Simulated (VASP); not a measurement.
These are PW91 GGA, VASP's PBE PAW potentials (set 64) (plane waves; VASP) values and carry that method's errors. For the first row: Settings: 520 eV cut-off, 8×8×8 Γ-centred mesh, first-order Methfessel-Paxton smearing of 0.10 eV, potentials Cu Au.

| system | energy (eV/atom) |
|---|---|
| Cu₃Au (L1_2) | -3.6539 |
| Cu (fcc) | -3.7281 |
| Au (fcc) | -3.2489 |

The references are the elements' solids at the same level; no temperature or zero-point terms are added.  Spin-orbit coupling is left out; its shift of gold's total energy largely cancels between the alloy and the elements.

### Question
What is the formation energy per atom of Cu₃Au?

### Answer
The references average (3×(-3.7281) + 1×(-3.2489))/4 = -3.6083 eV, so the formation energy is -3.6539 − (-3.6083) = -0.046 eV/atom. Measured: -0.074 eV/atom at 320 K (as given by Niraj K. Nepal et al., Physical Review B (2019), arXiv:1905.09348).
